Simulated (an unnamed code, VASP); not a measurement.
# Cross-check of HfO2 between VASP and the unnamed code

Aim: how closely do two programs agree when they are given the same cell, functional and k mesh? The cell is taken from a series of runs on this material, whose earlier steps may have relaxed, scaled, displaced or heated it; both programs get it as it stands.

Program: the unnamed code. Level of theory: plane waves, with VASP 6.6.1 beside it; PBEsol. Results are calculated unless marked as measured.

## Step 1: Set-up

The structure is tetragonal, space group I4/mmm (No. 139). Conventional cell: a = 3.556 Å, b = 3.556 Å, c = 5.145 Å, α = 90.00°, β = 90.00°, γ = 90.00°. Nearest to O lie 4 Hf at 2.19 Å. Nearest to Hf lie 8 O at 2.19 Å. Farther neighbours and most contacts between anions are not listed.

Coordinates:

```cif
data_structure
_symmetry_space_group_name_H-M 'I4/mmm'
_symmetry_Int_Tables_number 139
_cell_length_a 3.5562
_cell_length_b 3.5562
_cell_length_c 5.1454
_cell_angle_alpha 90.000
_cell_angle_beta 90.000
_cell_angle_gamma 90.000
_cell_volume 65.07
loop_
_atom_site_label
_atom_site_type_symbol
_atom_site_symmetry_multiplicity
_atom_site_Wyckoff_symbol
_atom_site_fract_x
_atom_site_fract_y
_atom_site_fract_z
_atom_site_occupancy
O1 O 4 d 0.00000 0.50000 0.25000 1
Hf1 Hf 2 a 0.00000 0.00000 0.00000 1
```

## Step 2: VASP: zone-centre phonons, PBEsol

Second derivatives magnify differences that forces hide, and they need a tight electronic threshold.

Lines of VASP's logs that name or quote its potential files are left out.

INCAR

```
SYSTEM = HfO2
PREC = Accurate
ENCUT = 600
EDIFF = 1E-08
NELM = 120
ISMEAR = 0
SIGMA = 0.01
LREAL = .FALSE.
ALGO = Normal
GGA = PS
NBANDS = 17
LASPH = .TRUE.
LORBIT = 11
LWAVE = .FALSE.
LCHARG = .FALSE.
ISIF = 2
IBRION = 8
LEPSILON = .TRUE.
GGA_COMPAT = .FALSE.
EFERMI = MIDGAP
KPAR = 2
```

POSCAR

```
HfO2
1.0
    0.0000000000      2.5145990912      2.5726995415
    2.5145990912      0.0000000000      2.5726995415
    2.5145990912      2.5145990912      0.0000000000
O Hf
2 1
Direct
    0.2500000000      0.2500000000      0.2500000000
    0.7500000000      0.7500000000      0.7500000000
    0.0000000000      0.0000000000      0.0000000000
```

KPOINTS

```
Automatic mesh
0
Gamma
8 8 8
0 0 0
```

The projector-augmented-wave data sets are O and Hf_pv (PBE family, release 64).

Run with:

```sh
mpirun -np 2 vasp_std
```

Numbers of over 12 decimals in the logs are rounded to 6 here.

The program printed:

```text
[banner, memory and clock lines left out]
running    2 mpi-ranks, on    1 nodes
 distrk:  each k-point on    1 cores,    2 groups
 distr:  one band on    1 cores,    1 groups

 POSCAR found type information on POSCAR O Hf
 POSCAR found :  2 types and       3 ions
|                                                                             |
|               ----> ADVICE to this user running VASP <----                  |
|                                                                             |
|     You enforced a specific xc type in the INCAR file but a different       |
|     [... a line on the potential file left out ...]
|     I HOPE YOU KNOW WHAT YOU ARE DOING!                                     |
|                                                                             |

 LDA part: xc-table for (Slater+PW92), standard interpolation
 POSCAR, INCAR and KPOINTS ok, starting setup
 FFT: planning ... GRIDC
 FFT: planning ... GRID_SOFT
 FFT: planning ... GRID
 WAVECAR not read
 entering main loop
       N       E                     dE             d eps       ncg     rms          rms(c)
DAV:   1     0.100275648120E+03    0.10028E+03   -0.13936E+04  2006   0.144E+03
DAV:   2    -0.325814495885E+02   -0.13286E+03   -0.12971E+03  2624   0.315E+02
DAV:   3    -0.368390024104E+02   -0.42576E+01   -0.42469E+01  2348   0.507E+01
DAV:   4    -0.368640811619E+02   -0.25079E-01   -0.25069E-01  2577   0.426E+00
DAV:   5    -0.368642453665E+02   -0.16420E-03   -0.16419E-03  2492   0.316E-01    0.492E+01
DAV:   6    -0.317832450768E+02    0.50810E+01   -0.20759E+01  2079   0.322E+01    0.423E+01
DAV:   7    -0.316567965646E+02    0.12645E+00   -0.73058E-01  2232   0.717E+00    0.287E+01
DAV:   8    -0.316239072620E+02    0.32889E-01   -0.25833E-01  2061   0.481E+00    0.789E+00
DAV:   9    -0.316057676181E+02    0.18140E-01   -0.56820E-02  2088   0.207E+00    0.244E+00
DAV:  10    -0.316056038996E+02    0.16372E-03   -0.33850E-03  2395   0.450E-01    0.941E-02
DAV:  11    -0.316055958423E+02    0.80573E-05   -0.16570E-04  2287   0.110E-01    0.149E-01
DAV:  12    -0.316056004399E+02   -0.45976E-05   -0.26334E-05  2243   0.374E-02    0.345E-02
DAV:  13    -0.316056009482E+02   -0.50835E-06   -0.77374E-07  2452   0.756E-03    0.866E-03
DAV:  14    -0.316056010275E+02   -0.79247E-07   -0.52578E-08  2353   0.187E-03    0.106E-03
DAV:  15    -0.316056010200E+02    0.74606E-08   -0.49615E-09  1500   0.542E-04
   1 F= -.31605601E+02 E0= -.31605601E+02  d E =0.000000E+00
 Linear response reoptimize wavefunctions to high precision
DAV:   1    -0.316056010186E+02    0.14288E-08   -0.37735E-10  1431   0.156E-04
DAV:   2    -0.316056010186E+02    0.32060E-10   -0.20120E-11  1058   0.387E-05
 Linear response G [H, r] |phi>, progress :
  Direction:   1
       N       E                     dE             d eps       ncg     rms
RMM:   1    -0.906642812205E+02   -0.90664E+02    0.70593E+02  2941   0.189E+02
RMM:   2    -0.900505208083E+02    0.61376E+00   -0.18645E+01  3229   0.291E+01
RMM:   3    -0.900838554990E+02   -0.33335E-01   -0.91846E-01  3997   0.398E+00
RMM:   4    -0.900905103564E+02   -0.66549E-02   -0.59548E-02  4108   0.888E-01
RMM:   5    -0.900913761857E+02   -0.86583E-03   -0.45341E-03  4179   0.200E-01
RMM:   6    -0.900914182521E+02   -0.42066E-04   -0.36643E-04  4131   0.469E-02
RMM:   7    -0.900914186713E+02   -0.41921E-06    0.11375E-05  4103   0.120E-02
RMM:   8    -0.900914189468E+02   -0.27543E-06    0.93321E-05  3790   0.335E-03
RMM:   9    -0.900914184578E+02    0.48894E-06    0.13382E-04  3470   0.130E-03
RMM:  10    -0.900914184733E+02   -0.15486E-07    0.10485E-04  3285   0.736E-04
RMM:  11    -0.900914184539E+02    0.19434E-07    0.84577E-05  2856   0.555E-04
RMM:  12    -0.900914185629E+02   -0.10904E-06    0.99433E-05  2486   0.509E-04
RMM:  13    -0.900914184810E+02    0.81909E-07    0.65960E-05  2378   0.490E-04
RMM:  14    -0.900914185827E+02   -0.10165E-06    0.66064E-05  2283   0.485E-04
RMM:  15    -0.900914184836E+02    0.99051E-07    0.64717E-05  2200   0.482E-04
 Linear response G [H, r] |phi>, progress :
  Direction:   2
       N       E                     dE             d eps       ncg     rms
RMM:   1    -0.876854543638E+02   -0.87685E+02    0.68616E+02  2965   0.185E+02
RMM:   2    -0.883618080387E+02   -0.67635E+00   -0.16783E+01  3219   0.277E+01
RMM:   3    -0.883870127508E+02   -0.25205E-01   -0.79691E-01  3989   0.382E+00
RMM:   4    -0.883910794947E+02   -0.40667E-02   -0.51776E-02  4065   0.839E-01
RMM:   5    -0.883916617956E+02   -0.58230E-03   -0.50786E-03  4158   0.203E-01
RMM:   6    -0.883917060529E+02   -0.44257E-04   -0.40846E-04  4113   0.471E-02
RMM:   7    -0.883917071807E+02   -0.11278E-05    0.85642E-05  4077   0.112E-02
RMM:   8    -0.883917079275E+02   -0.74678E-06    0.33069E-04  3748   0.321E-03
[...]
RMM:  12    -0.407967792968E+00   -0.32750E-07   -0.47867E-09  2589   0.482E-05    0.161E-05
RMM:  13    -0.407967743357E+00    0.49611E-07   -0.48324E-09  2017   0.469E-05    0.468E-07
 change of polarisation eV/A/(eV/A) component  1 :     0.770     0.007    -0.006
 dielectric tensor                  component  1 :     5.284     0.037    -0.034
 Linear response to external field, progress :
  Direction:   2
       N       E                     dE             d eps       ncg     rms          rms(c)
[...]
RMM:   1    -0.374129271812E+00   -0.37413E+00    0.23208E-01 11046   0.376E+00
RMM:   2    -0.362882874943E+00    0.11246E-01   -0.10845E-02  7871   0.679E-01    0.662E-01
RMM:   3    -0.364231846517E+00   -0.13490E-02   -0.82080E-04  7551   0.176E-01    0.404E-01
RMM:   4    -0.366384244483E+00   -0.21524E-02   -0.67008E-04  7563   0.171E-01    0.430E-02
RMM:   5    -0.366133924404E+00    0.25032E-03   -0.33122E-05  8515   0.338E-02    0.277E-02
RMM:   6    -0.366103241042E+00    0.30683E-04   -0.15498E-06  9225   0.619E-03    0.255E-02
RMM:   7    -0.366099961603E+00    0.32794E-05   -0.97056E-08  9104   0.158E-03    0.142E-02
RMM:   8    -0.366097919321E+00    0.20423E-05   -0.10244E-07  8768   0.281E-03    0.847E-03
RMM:   9    -0.366100738437E+00   -0.28191E-05   -0.66767E-09  9056   0.423E-04    0.315E-03
RMM:  10    -0.366101242403E+00   -0.50397E-06   -0.29713E-09  9750   0.121E-04    0.362E-04
RMM:  11    -0.366101032216E+00    0.21019E-06   -0.36160E-09  9505   0.594E-05    0.764E-04
RMM:  12    -0.366101008932E+00    0.23285E-07    0.39592E-09 10155   0.278E-05    0.121E-04
RMM:  13    -0.366101011350E+00   -0.24185E-08    0.17520E-08  9703   0.164E-05    0.235E-05
 first order change of Fermi-energy  -0.87511E-04
 force on displaced ion       1 direction 1 : -10.978   0.000   0.000
 Born effective charge ion    1 direction 1 :  -2.733   0.000   0.000
 Linear response progress:
  Degree of freedom:   2/  4
       N       E                     dE             d eps       ncg     rms          rms(c)
RMM:   1    -0.374427350151E+00   -0.37443E+00    0.23226E-01  6873   0.376E+00
RMM:   2    -0.362767899896E+00    0.11659E-01   -0.11271E-02  5007   0.688E-01    0.686E-01
RMM:   3    -0.364093018654E+00   -0.13251E-02   -0.87626E-04  4750   0.182E-01    0.417E-01
RMM:   4    -0.366245041445E+00   -0.21520E-02   -0.71470E-04  4787   0.176E-01    0.447E-02
RMM:   5    -0.365987717425E+00    0.25732E-03   -0.34155E-05  5390   0.345E-02    0.280E-02
RMM:   6    -0.365955113950E+00    0.32603E-04   -0.15450E-06  5755   0.614E-03    0.257E-02
RMM:   7    -0.365950149859E+00    0.49641E-05   -0.90313E-08  5683   0.157E-03    0.149E-02
RMM:   8    -0.365946170718E+00    0.39791E-05   -0.97374E-08  5506   0.274E-03    0.817E-03
RMM:   9    -0.365948907685E+00   -0.27370E-05   -0.48122E-09  5641   0.401E-04    0.323E-03
RMM:  10    -0.365949454370E+00   -0.54668E-06   -0.35107E-09  5963   0.119E-04    0.394E-04
RMM:  11    -0.365949285172E+00    0.16920E-06   -0.94324E-09  5929   0.582E-05    0.809E-04
RMM:  12    -0.365949247874E+00    0.37298E-07   -0.14702E-08  6300   0.275E-05    0.140E-04
RMM:  13    -0.365949248138E+00   -0.26442E-09   -0.27840E-08  6017   0.162E-05    0.157E-05
 first order change of Fermi-energy   0.10740E-03
 force on displaced ion       1 direction 3 :  -0.000  -0.000  -9.616
 Born effective charge ion    1 direction 3 :   0.000   0.000  -2.815
 Linear response progress:
  Degree of freedom:   3/  4
       N       E                     dE             d eps       ncg     rms          rms(c)
RMM:   1    -0.233513413644E+00   -0.23351E+00    0.21668E+00  3944   0.965E+00
RMM:   2    -0.226818043874E+00    0.66954E-02   -0.28649E-02  4872   0.115E+00    0.765E-01
RMM:   3    -0.225949870859E+00    0.86817E-03   -0.98957E-04  5878   0.157E-01    0.401E-01
RMM:   4    -0.225264704219E+00    0.68517E-03   -0.11959E-04  6362   0.667E-02    0.185E-01
RMM:   5    -0.224862903012E+00    0.40180E-03   -0.22613E-05  6351   0.345E-02    0.187E-02
RMM:   6    -0.224875409460E+00   -0.12506E-04   -0.29514E-06  6598   0.988E-03    0.159E-02
RMM:   7    -0.224878890853E+00   -0.34814E-05   -0.45897E-07  7145   0.244E-03    0.113E-02
RMM:   8    -0.224874616282E+00    0.42746E-05   -0.42493E-06  6161   0.122E-03    0.125E-03
RMM:   9    -0.224874128890E+00    0.48739E-06   -0.30631E-06  7353   0.408E-04    0.462E-04
RMM:  10    -0.224874594939E+00   -0.46605E-06   -0.22765E-06  6682   0.166E-04    0.738E-05
RMM:  11    -0.224874632691E+00   -0.37752E-07   -0.10006E-06  7096   0.744E-05    0.109E-04
RMM:  12    -0.224874641524E+00   -0.88324E-08   -0.59484E-07  7347   0.413E-05    0.399E-05
RMM:  13    -0.224874657499E+00   -0.15975E-07   -0.29380E-07  6637   0.283E-05    0.211E-05
RMM:  14    -0.224874660863E+00   -0.33638E-08   -0.15066E-07  5572   0.218E-05    0.913E-06
RMM:  15    -0.224874663500E+00   -0.26372E-08   -0.80629E-08  4868   0.191E-05    0.504E-07
 first order change of Fermi-energy   0.82488E-04
 force on displaced ion       3 direction 1 :  -4.746   0.000   0.000
 Born effective charge ion    3 direction 1 :   5.466   0.000   0.000
 Linear response progress:
  Degree of freedom:   4/  4
       N       E                     dE             d eps       ncg     rms          rms(c)
RMM:   1    -0.233089005559E+00   -0.23309E+00    0.21955E+00  2515   0.964E+00
RMM:   2    -0.226556762697E+00    0.65322E-02   -0.28550E-02  3021   0.115E+00    0.796E-01
RMM:   3    -0.225661354875E+00    0.89541E-03   -0.10000E-03  3593   0.159E-01    0.426E-01
RMM:   4    -0.224949506547E+00    0.71185E-03   -0.12627E-04  3857   0.697E-02    0.189E-01
RMM:   5    -0.224566111170E+00    0.38340E-03   -0.21262E-05  3901   0.332E-02    0.193E-02
RMM:   6    -0.224579277044E+00   -0.13166E-04   -0.29582E-06  4013   0.979E-03    0.156E-02
RMM:   7    -0.224583000840E+00   -0.37238E-05   -0.64267E-07  4394   0.250E-03    0.114E-02
RMM:   8    -0.224578849376E+00    0.41515E-05   -0.86867E-06  3790   0.118E-03    0.105E-03
RMM:   9    -0.224578321780E+00    0.52760E-06   -0.67410E-06  4480   0.400E-04    0.462E-04
RMM:  10    -0.224578757476E+00   -0.43570E-06   -0.39562E-06  4092   0.157E-04    0.809E-05
RMM:  11    -0.224578799991E+00   -0.42515E-07   -0.19056E-06  4313   0.668E-05    0.890E-05
RMM:  12    -0.224578815246E+00   -0.15256E-07   -0.10564E-06  4429   0.345E-05    0.187E-05
RMM:  13    -0.224578827634E+00   -0.12387E-07   -0.53213E-07  3886   0.218E-05    0.158E-05
RMM:  14    -0.224578830658E+00   -0.30243E-08   -0.27062E-07  3197   0.162E-05    0.592E-06
RMM:  15    -0.224578832518E+00   -0.18601E-08   -0.12801E-07  2819   0.138E-05    0.852E-07
RMM:  16    -0.224578832827E+00   -0.30904E-09   -0.66836E-08  2607   0.126E-05    0.826E-07
 first order change of Fermi-energy  -0.93342E-04
 force on displaced ion       3 direction 3 :   0.000   0.000  -4.449
 Born effective charge ion    3 direction 3 :   0.000   0.000   5.630
 Born effective charges drift removed
 Linear response finished
```

Hardware: 2 MPI ranks of Intel Xeon Platinum 8375C at 2.90GHz (Ice Lake), shared host.

(Part 1 of 2 ends here.)

[Lines on the potential files, build, host, timing and source positions are cut from VASP's logs without a mark.]

[Logs are printed without paths, hosts, clocks, repeated set-up lines and the standing remarks that a program may print on its own settings, such as how far it seeks lower states.]

[Hosts, paths, dates, database ids (printed as entryN), source tags and the programs' standing remarks are cut or masked in the printed files.]

[VASP runs that did not converge can be left out without a line of their own.]
